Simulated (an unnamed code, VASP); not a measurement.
## Cross-check of BeTe between VASP and the unnamed code

Wanted: the spread between two codes on one cell, functional and k mesh. The cell is a member of a volume series, scaled by 0.97 from a relaxed one, so a pressure remains.

Main program and level: unnamed code; plane waves, with VASP 6.6.1 beside it; single point at LDA and single point at r2SCAN.

**1. The structure**

The structure is cubic, space group F-43m (No. 216). Conventional cell: a = 5.508 Å, b = 5.508 Å, c = 5.508 Å, α = 90.00°, β = 90.00°, γ = 90.00°. Nearest to Te lie 4 Be at 2.38 Å. Nearest to Be lie 4 Te at 2.38 Å. Farther neighbours and most contacts between anions are not listed.

As a file:

```xyz
2
Lattice="0.0000 2.7538 2.7538 2.7538 0.0000 2.7538 2.7538 2.7538 0.0000" Properties=species:S:1:pos:R:3 pbc="T T T"
Te    1.3769    1.3769    1.3769
Be    0.0000    0.0000    0.0000
```

**2. VASP: single point, LDA, volume scaled by 0.97**

A single point gives forces, pressure and levels at one fixed geometry, so differences don't come from the geometry; what else differs is listed under the comparison.

Lines of VASP's logs that name or quote its potential files are left out.

The input asks for a relaxation, which ended at its first step since no free force or stress exceeded the threshold; so it serves as a single point.

Contents of INCAR:

```
SYSTEM = BeTe
PREC = Accurate
ENCUT = 500
EDIFF = 1E-07
NELM = 100
ISMEAR = 0
SIGMA = 0.03
LREAL = .FALSE.
ALGO = Normal
GGA = CA
NBANDS = 10
LORBIT = 11
LWAVE = .FALSE.
LCHARG = .FALSE.
KPAR = 4
IBRION = 2
NSW = 50
ISIF = 4
EDIFFG = -0.002
```

Contents of POSCAR:

```
BeTe
1.0
    0.0000000000      2.7538442905      2.7538442905
    2.7538442905      0.0000000000      2.7538442905
    2.7538442905      2.7538442905      0.0000000000
Te Be
1 1
Direct
    0.2500000000      0.2500000000      0.2500000000
    0.0000000000      0.0000000000      0.0000000000
```

Contents of KPOINTS:

```
Automatic mesh
0
Gamma
6 6 6
0 0 0
```

The projector-augmented-wave data sets are Te and Be (LDA family, release 64).

Launch:

```sh
$ mpirun -np 4 vasp_std
```

Numbers of over 12 decimals in the logs are rounded to 6 here.

The program printed:

```text
[banner, memory and clock lines left out]
running    4 mpi-ranks, on    1 nodes
 distrk:  each k-point on    1 cores,    4 groups
 distr:  one band on    1 cores,    1 groups

 POSCAR found type information on POSCAR TeBe
 POSCAR found :  2 types and       2 ions
 LDA part: xc-table for (Slater(with rela. corr.)+CA(PZ))
 , standard interpolation
 POSCAR, INCAR and KPOINTS ok, starting setup
 FFT: planning ... GRIDC
 FFT: planning ... GRID_SOFT
 FFT: planning ... GRID
 WAVECAR not read
 entering main loop
       N       E                     dE             d eps       ncg     rms          rms(c)
DAV:   1     0.178073234471E+02    0.17807E+02   -0.32901E+03   320   0.626E+02
DAV:   2    -0.803033506149E+01   -0.25838E+02   -0.24907E+02   436   0.927E+01
DAV:   3    -0.894932098225E+01   -0.91899E+00   -0.91784E+00   422   0.192E+01
DAV:   4    -0.895576695621E+01   -0.64460E-02   -0.64454E-02   400   0.192E+00
DAV:   5    -0.895585425746E+01   -0.87301E-04   -0.87300E-04   398   0.200E-01    0.465E+00
DAV:   6    -0.877196785205E+01    0.18389E+00   -0.21496E-01   366   0.183E+00    0.270E+00
DAV:   7    -0.871311863496E+01    0.58849E-01   -0.15590E-01   368   0.175E+00    0.511E-01
DAV:   8    -0.871215098938E+01    0.96765E-03   -0.71078E-03   350   0.492E-01    0.121E-01
DAV:   9    -0.871220949115E+01   -0.58502E-04   -0.22213E-04   374   0.102E-01    0.430E-02
DAV:  10    -0.871221337630E+01   -0.38851E-05   -0.25433E-05   352   0.249E-02    0.164E-02
DAV:  11    -0.871221317061E+01    0.20569E-06   -0.10352E-06   422   0.608E-03    0.961E-03
DAV:  12    -0.871221329150E+01   -0.12089E-06   -0.16429E-07   356   0.277E-03    0.308E-03
DAV:  13    -0.871221328899E+01    0.25161E-08   -0.66958E-09   206   0.443E-04
   1 F= -.87122133E+01 E0= -.87122133E+01  d E =-.871221E+01
 curvature:   0.00 expect dE= 0.000E+00 dE for cont linesearch  0.000E+00
 trial: gam= 0.00000 g(F)=  0.209E-46 g(S)=  0.153E-33 ort = 0.000E+00 (trialstep = 0.100E+01)
 search vector abs. value=  0.100E-09
 reached required accuracy - stopping structural energy minimisation
```

Parts of OUTCAR (step 2):

```text
ion  position               nearest neighbor table
   1  0.250  0.250  0.250-   2 2.38   2 2.38   2 2.38   2 2.38
   2  0.000  0.000  0.000-   1 2.38   1 2.38   1 2.38   1 2.38

  LATTYP: Found a face centered cubic cell.
 ALAT       =     5.5076885810

 Subroutine GETGRP returns: Found 24 space group operations
 (whereof 24 operations were pure point group operations)

The static configuration has the point symmetry T_d .

 Found     16 irreducible k-points:

   k-points           NKPTS =     16   k-points in BZ     NKDIM =     16   number of bands    NBANDS=     10

   dimension x,y,z NGX =    28 NGY =   28 NGZ =   28
   dimension x,y,z NGXF=    56 NGYF=   56 NGZF=   56

   ENCUT  =  500.0 eV  36.75 Ry    6.06 a.u.   7.10  7.10  7.10*2*pi/ulx,y,z

   NELECT =       8.0000    total number of electrons

 k-points in reciprocal lattice and weights: Automatic mesh
   0.00000000  0.00000000  0.00000000       0.005
   0.16666667  0.00000000  0.00000000       0.037
   0.33333333  0.00000000  0.00000000       0.037
   0.50000000  0.00000000  0.00000000       0.019
   0.16666667  0.16666667  0.00000000       0.028
   0.33333333  0.16666667  0.00000000       0.111
   0.50000000  0.16666667  0.00000000       0.111
  -0.33333333  0.16666667  0.00000000       0.111
  -0.16666667  0.16666667  0.00000000       0.056
[...]
-0.33333333  0.33333333  0.16666667       0.111
  -0.33333333  0.50000000  0.16666667       0.056

 average (electrostatic) potential at core
       1 -88.9670       2 -31.3538

 E-fermi :   5.8676

 k-point     1 :       0.0000    0.0000    0.0000
  band No.  band energies     occupation
      1      -7.0524      2.00000
      2       5.7236      2.00000
      3       5.7236      2.00000
      4       5.7236      2.00000
      5       9.2468      0.00000
      6       9.2468      0.00000
      7       9.2468      0.00000
      8       9.9479      0.00000
      9      14.0044      0.00000
    ...

 k-point     2 :       0.1667    0.0000    0.0000
  band No.  band energies     occupation
      1      -6.7690      2.00000
      2       3.5891      2.00000
      3       5.2977      2.00000
      4       5.2977      2.00000
      5       9.2658      0.00000
      6       9.8366      0.00000
      7       9.8366      0.00000
      8      11.8466      0.00000
      9      14.5853      0.00000
    ...

 k-point     3 :       0.3333    0.0000    0.0000
  band No.  band energies     occupation
      1      -6.0496      2.00000
      2       0.9392      2.00000
      3       4.7056      2.00000
      4       4.7056      2.00000
      5       9.0490      0.00000
      6      10.2950      0.00000
      7      10.2950      0.00000
      8      13.4366      0.00000
      9      15.2672      0.00000
    ...

  Total        0.5355229      0.5355229      0.5355229     -0.0000000      0.0000000      0.0000000
  in kB       20.5418931     20.5418931     20.5418931     -0.0000000      0.0000000      0.0000000
  external PRESSURE =      20.5418931 kB  Pullay stress =       0.0000000 kB

  energy-cutoff  :      500.00
  volume of cell :       41.77
      direct lattice vectors                 reciprocal lattice vectors
     0.000000000  2.753844291  2.753844291    -0.181564369  0.181564369  0.181564369
     2.753844291  0.000000000  2.753844291     0.181564369 -0.181564369  0.181564369
     2.753844291  2.753844291  0.000000000     0.181564369  0.181564369 -0.181564369

 POSITION                                       TOTAL-FORCE (eV/Angst)
 -----------------------------------------------------------------------------------
      1.37692      1.37692      1.37692        -0.000000     -0.000000     -0.000000
      0.00000      0.00000      0.00000         0.000000      0.000000      0.000000
 -----------------------------------------------------------------------------------
    total drift:                                0.000000      0.000000      0.000000

  FREE ENERGIE OF THE ION-ELECTRON SYSTEM (eV)
  ---------------------------------------------------
  free  energy   TOTEN  =        -8.7122132890 eV

  energy  without entropy=       -8.7122132890  energy(sigma->0) =       -8.71221329

 reached required accuracy - stopping structural energy minimisation

 total charge
# of ion       s       p       d       tot
------------------------------------------
    1        1.336   2.185   0.040   3.560
    2        0.382   0.629   0.000   1.010
--------------------------------------------------
tot          1.717   2.813   0.040   4.571

[... 3 further parts left out ...]
```

CONTCAR:

```
BeTe
   1.00000000000000
     0.0000000000000000    2.7538442905000000    2.7538442905000000
     2.7538442905000000    0.0000000000000000    2.7538442905000000
     2.7538442905000000    2.7538442905000000    0.0000000000000000
  Te              Be
     1     1
Direct
     0.2500000000000000    0.2500000000000000    0.2500000000000000
     0.0000000000000000    0.0000000000000000    0.0000000000000000
```

The run keeps the 24 symmetry operations of its start, so it cannot find a distortion of lower symmetry.

**3. The unnamed code: single point, LDA, volume scaled by 0.97**

The unnamed code runs on its default PAW (the set named soft_2) files.

The same cell, functional (in two slightly different forms), mesh and smearing now go to the unnamed code, which takes its cutoff from its data sets.

Contents of input.yaml:

```yaml
crystal:
  lattice:
    - [0.0, 2.75384429, 2.75384429]
    - [2.75384429, 0.0, 2.75384429]
    - [2.75384429, 2.75384429, 0.0]
  atoms:
    - { symbol: Te, position: [0.25, 0.25, 0.25] }
    - { symbol: Be, position: [0.0, 0.0, 0.0] }
hamiltonian:
  xc: lda
  pseudopotentials: { kind: paw }
kpoints:
  mp_grid: { grid: [6, 6, 6] }
scf:
  occupations: { method: gaussian, width: 0.03 }
  n_extra_bands: 4
output:
  forces: true
  stress: true
  eigenvalues: true
  write_density: true
  write_potential: true
  elf: true
  volumetric_format: npy
```

Launch:

```sh
$ dft run input.yaml --threads 2 --pin off --max-ram 4608MiB --backend cpu --events-out ev --progress --plain --runs-dir out
```

The program printed:

```text
scf.n_extra_bands = 4 over 9 filled bands (N_el = 18.0): the run solves 13 bands
Engine: dft, aarch64-unknown-linux-gnu
Pseudopotentials: kind: paw
Pseudopotential: Te, paw, valence charge 16, recommended cutoff 420 eV (normal), Te.paw
Pseudopotential: Be, paw, valence charge 2, recommended cutoff 420 eV (normal), Be.paw
Functional definition: SPW92
  exchange = slater_x
  correlation = pw_c
Crystal: 2 atoms, lattice volume = 41.768 Å³
Basis set: ecut = 420 eV, 869 PW (Γ)
Bands: 13, of which v1, the nominal top of the filled ones, is band 9 counted from 1 (8 counted from 0)
Symmetry: 24 space group operations
Space group: F-43m (ITA 216), of the structure as read, at distance tolerance 3.5e-5 Å
k-points: 16 of 216 (time reversal used)
Non-local potential: Te, projectors of the file, l = 0: 2, l = 1: 2, l = 2: 2, l = 3: 2
Non-local potential: Be, projectors of the file, l = 0: 2, l = 1: 2, l = 2: 1
PAW form: soft (Blöchl's): semilocal exchange-correlation on the pseudo side does not see the compensation charge
PAW frozen core: Te, regenerated for the run's functional, and the local potential with it (the file was generated under x = pbe(κ = 0.804, μ = 0.219515), c = pbe(β = 0.066725))
PAW frozen core: Be, regenerated for the run's functional, and the local potential with it (the file was generated under x = pbe(κ = 0.804, μ = 0.219515), c = pbe(β = 0.066725))
PAW one-centre angular grid: Te, 590 points (default); XC on 64 Gauss nodes
PAW one-centre angular grid: Be, 110 points (default); XC on 64 Gauss nodes
Initial density: superposition of atomic densities (neutral atoms: chi_scale 0, normalization atom), corrected by the library's trained network
Initial wavefunctions: pseudopotential atomic-orbital guess
Functional: x = slater, c = lda
SCF iter   1: F=—  HF=-6916.142170 eV  |F-HF|=—  |Δ(HF+E_count)|=         —  Δρ=4.86e-3  dr2=7.63e-3  ethr=1.77e-3  ⟨swp⟩=6.4  Hψ=1334  notcnv=0
preconditioner: auto → none  [insulator: Δε(μ)=1.756 eV  Ē_g=10.643 eV  σ=0.030 eV  W_gap=1.00  n_scr=14 (ndim 8)  ℏωp=16.3 eV  f_vac=0.007  D(μ)=0.00/eV (n_scr^D=0)  ε∞_Penn≈3.3]
SCF iter   2: F=—  HF=-6916.139517 eV  |F-HF|=—  |Δ(HF+E_count)|=   2.65e-3  Δρ=2.01e-3  dr2=6.52e-4  ethr=4.24e-5  ⟨swp⟩=2.3  Hψ=422  notcnv=0
SCF iter   3: F=—  HF=-6916.139186 eV  |F-HF|=—  |Δ(HF+E_count)|=   3.31e-4  Δρ=7.63e-4  dr2=1.07e-4  ethr=3.62e-6  ⟨swp⟩=2.0  Hψ=349  notcnv=0
SCF iter   4: F=—  HF=-6916.139173 eV  |F-HF|=—  |Δ(HF+E_count)|=   1.35e-5  Δρ=1.23e-4  dr2=4.00e-6  ethr=5.93e-7  ⟨swp⟩=1.9  Hψ=262  notcnv=0
SCF iter   5: F=—  HF=-6916.139172 eV  |F-HF|=—  |Δ(HF+E_count)|=   1.19e-6  Δρ=1.38e-5  dr2=8.24e-8  ethr=2.22e-8  ⟨swp⟩=2.6  Hψ=367  notcnv=0
SCF iter   6: F=-6916.139172 eV  HF=-6916.139172 eV  |F-HF|=7.09e-11  |Δ(HF+E_count)|=   1.73e-8  Δρ=1.04e-6  dr2=3.07e-10  ethr=4.58e-10  ⟨swp⟩=6.3  Hψ=1173  notcnv=0
SCF 1 converged in 6 iterations: F = -6916.139172 eV  dr2 = 3.07e-10
  greatest PAW one-centre occupation: 0.999 electrons in one spin orbital (limit 2), on the Te atom at site 0 (counted from 0), in its partial waves of l = 2
SCF converged after 6 iterations
Free energy (F): -6916.139172 eV
Harris-Foulkes:  -6916.139172 eV  (|F-HF|=7.09e-11)
Internal energy: -6916.139172 eV  (E = F + TS)
E sigma→0 (E₀):  -6916.139172 eV
Fermi energy:    8.937384 eV
--- Per-component energies (eV) ---
  E_band       = -258.504744
  E_kinetic    = 203.031886
  E_local      = -1320.401387  (includes V_loc(G=0)·N_el)
  E_nonlocal   = -299.161453
  E_hartree    = 834.914140
  E_xc         = -143.690922
  E_vxc        = -126.085412  (∫ρ·V_xc dr)
  E_paw        = -4566.144395  (= ΣΔE_a)
  E_vpaw       = -385.716982  (= ΣTr[D̂ρ^β])
  E_aug_tail   = -0.000260  (compensation charges beyond the density's cutoff)
  E_ewald      = -1625.395729
  E_core_change = 0.708948  (= ΣΔE_core)
  E_smearing   = -0.000000  (= −TS)
  E_closure    = 0.000000  (closes the sum)
  Σ components = -6916.139172   (vs F -6916.139172, Δ=0.00e0)
--- Forces (eV/Å), atoms counted from 1 ---
  atom   1  Te     0.00000000    -0.00000000     0.00000000
  atom   2  Be     0.00000000    -0.00000000    -0.00000000
  max |Σ_I F_I| component: 3.56e-16 eV/Å
--- Stress (GPa, compression-positive) ---
        1.750614       0.000000      -0.000000
       -0.000000       1.750614       0.000000
       -0.000000       0.000000       1.750614
  P = ⅓ Tr σ = 1.7506 GPa (17.506 kbar)
--- Band table (eV; the first three rows and the last of 16) ---
  k-point 0: bands = [... 5 lower, -4.7269, 8.0749, 8.0749, 8.0749, 11.6372, 11.6372, 11.6372, 12.2612]
  k-point 1: bands = [... 5 lower, -4.4454, 5.9439, 7.6521, 7.6521, 11.6330, 12.2274, 12.2274, 14.1908]
  k-point 2: bands = [... 5 lower, -3.7322, 3.3023, 7.0630, 7.0630, 11.4114, 12.6929, 12.6929, 15.8130]
  k-point 15: bands = [... 5 lower, -2.6606, 3.0208, 4.3746, 4.6734, 11.6893, 12.3401, 15.5797, 15.9577]
```

Elapsed: 2.6 s, on 2 threads of Arm Neoverse N1, shared host; peak memory 0.28 GiB; 2.6 s of CPU time.

Reading the cycles: dr2 is the Hartree energy of the density residual (eV), the measure of convergence; HF is the Harris–Foulkes estimate of the energy, which meets the free energy F at convergence.

The run ends at a pressure of 1.75 GPa.

**4. Side by side**

Known differences besides the potentials themselves: the two LDA forms differ slightly; the data sets hold 18 valence electrons in the unnamed code (default PAW (the set named soft_2) files) and 8 in VASP; the cutoff is 420 eV in the unnamed code and 500 eV in VASP; VASP's log shows a relativistic correction to its local exchange, the unnamed code's none. Total energies have different zeros and are not compared.

The two programs side by side:

| quantity | unnamed code | VASP | difference |
| --- | --- | --- | --- |
| pressure (GPa) | 1.75 | 2.05 | -0.30 |
| gap on the k mesh (eV) | 1.725 | 1.704 | +0.021 |

A gap on the mesh is an upper bound, since the band edges may lie between its points.

**5. Further runs**

Further runs change the set-up of one program: the unnamed code's method, potentials or start, or VASP's data sets, cutoff or form of LDA. The table gives the unnamed code less VASP for each quantity, since a change that brings one quantity closer may part another.

| run | pressure (GPa) | gap on the k mesh (eV) |
| --- | --- | --- |
| as above | -0.30 | 0.021 |
| unnamed code's all-electron LAPW method | -0.30 | 0.020 |

The further unnamed-code run took 8.6 s on 2 threads of Arm Neoverse N1, shared host.

**6. The unnamed code: single point, LDA, volume scaled by 1.03**

A single point gives forces, pressure and levels at one fixed geometry, so differences don't come from the geometry; what else differs is listed under the comparison. The cell compared in this pair holds 44.35 Å³, against 41.77 Å³ for the pair before.

The cell is a member of a volume series, scaled by 1.03 from a relaxed one, so a pressure remains.

input.yaml, the sections that differ from step 3:

```yaml
crystal:
  lattice:
    - [0.0, 2.8094925, 2.8094925]
    - [2.8094925, 0.0, 2.8094925]
    - [2.8094925, 2.8094925, 0.0]
  atoms:
    - { symbol: Te, position: [0.25, 0.25, 0.25] }
    - { symbol: Be, position: [0.0, 0.0, 0.0] }
output:
  forces: true
  stress: true
  eigenvalues: true
# hamiltonian, kpoints, scf: as in step 3
```

The program printed:

```text
[...]
Crystal: 2 atoms, lattice volume = 44.352 Å³
Basis set: ecut = 420 eV, 893 PW (Γ)
Bands: 13, of which v1, the nominal top of the filled ones, is band 9 counted from 1 (8 counted from 0)
Symmetry: 24 space group operations
[...]
k-points: 16 of 216 (time reversal used)
[...]
--- Band table (eV; the first three rows and the last of 16) ---
  k-point 0: bands = [... 5 lower, -5.1512, 7.2406, 7.2406, 7.2406, 10.8527, 10.8527, 10.8527, 10.9786]
  k-point 1: bands = [... 5 lower, -4.8933, 5.2321, 6.8603, 6.8603, 10.6807, 11.3966, 11.3966, 12.9873]
  k-point 2: bands = [... 5 lower, -4.2498, 2.7639, 6.3178, 6.3178, 10.4177, 11.8595, 11.8595, 14.8940]
  k-point 15: bands = [... 5 lower, -3.3067, 2.4842, 3.8294, 4.1239, 10.8792, 11.5175, 14.5346, 14.8897]
[key lines of the parts left out:]
SCF converged after 6 iterations
Free energy (F): -6916.135483 eV
Fermi energy:    8.175487 eV
P = ⅓ Tr σ = -2.0200 GPa (-20.200 kbar)
```

It took 1.9 s on 2 threads; peak memory 0.27 GiB; 2 s of CPU time.

The run ends at a pressure of -2.02 GPa.

**7. VASP: single point, LDA, volume scaled by 1.03**

The same cell, functional (in two slightly different forms), mesh and smearing now go to VASP, with its own data sets and cutoff.

The input asks for a relaxation, which ended at its first step since no free force or stress exceeded the threshold; so it serves as a single point.

INCAR is that of step 2.

Contents of POSCAR:

```
BeTe
1.0
    0.0000000000      2.8094925014      2.8094925014
    2.8094925014      0.0000000000      2.8094925014
    2.8094925014      2.8094925014      0.0000000000
Te Be
1 1
Direct
    0.2500000000      0.2500000000      0.2500000000
    0.0000000000      0.0000000000      0.0000000000
```

KPOINTS is that of step 2.

Launch:

```sh
$ mpirun -np 4 vasp_std
```

The program printed:

```text
[... set-up lines as in an earlier step ...]
 entering main loop
       N       E                     dE             d eps       ncg     rms          rms(c)
DAV:   1     0.183356360118E+02    0.18336E+02   -0.32796E+03   320   0.632E+02
DAV:   2    -0.780566224926E+01   -0.26141E+02   -0.25679E+02   426   0.858E+01
DAV:   3    -0.888782005453E+01   -0.10822E+01   -0.10810E+01   418   0.206E+01
DAV:   4    -0.889887319527E+01   -0.11053E-01   -0.11051E-01   386   0.238E+00
[...]
DAV:   9    -0.871293303796E+01   -0.53320E-04   -0.17503E-04   382   0.920E-02    0.309E-02
DAV:  10    -0.871293553714E+01   -0.24992E-05   -0.22001E-05   356   0.222E-02    0.128E-02
DAV:  11    -0.871293556616E+01   -0.29019E-07   -0.63983E-07   420   0.525E-03
   1 F= -.87129356E+01 E0= -.87129356E+01  d E =-.871294E+01
[...]
reached required accuracy - stopping structural energy minimisation
```

From OUTCAR (step 7):

```text
  Total       -0.4917870     -0.4917870     -0.4917870     -0.0000000      0.0000000      0.0000000
  in kB      -17.7653607    -17.7653607    -17.7653607     -0.0000000      0.0000000      0.0000000
  external PRESSURE =     -17.7653607 kB  Pullay stress =       0.0000000 kB

 POSITION                                       TOTAL-FORCE (eV/Angst)
 -----------------------------------------------------------------------------------
      1.40475      1.40475      1.40475         0.000000      0.000000      0.000000
      0.00000      0.00000      0.00000        -0.000000     -0.000000     -0.000000
 -----------------------------------------------------------------------------------
    total drift:                                0.000000      0.000000      0.000000

  FREE ENERGIE OF THE ION-ELECTRON SYSTEM (eV)
  ---------------------------------------------------
  free  energy   TOTEN  =        -8.7129355662 eV

  energy  without entropy=       -8.7129355662  energy(sigma->0) =       -8.71293557

[... 2 parts as in an earlier step ...]

[... 2 further parts left out ...]
[key lines of the parts left out:]
E-fermi :   5.2225
```

**8. Comparison**

The two programs side by side:

| quantity | unnamed code | VASP | difference |
| --- | --- | --- | --- |
| pressure (GPa) | -2.02 | -1.78 | -0.24 |
| gap on the k mesh (eV) | 1.870 | 1.851 | +0.018 |

A gap on the mesh is an upper bound, since the band edges may lie between its points.

**9. Further runs**

Further runs change the set-up of one program: the unnamed code's method, potentials or start, or VASP's data sets, cutoff or form of LDA. The table gives the unnamed code less VASP for each quantity, since a change that brings one quantity closer may part another.

| run | pressure (GPa) | gap on the k mesh (eV) |
| --- | --- | --- |
| as above | -0.24 | 0.018 |
| unnamed code's all-electron LAPW method | -0.24 | 0.017 |

The further unnamed-code run took 7.7 s on 2 threads of Arm Neoverse N1, shared host.

(Part 1 of 2 ends here.)

[Lines on the potential files, build, host, timing and source positions are cut from VASP's logs without a mark.]

[Logs are printed without paths, hosts, clocks, repeated set-up lines and the standing remarks that a program may print on its own settings, such as how far it seeks lower states.]

[Hosts, paths, dates, database ids (printed as entryN), source tags and the programs' standing remarks are cut or masked in the printed files.]
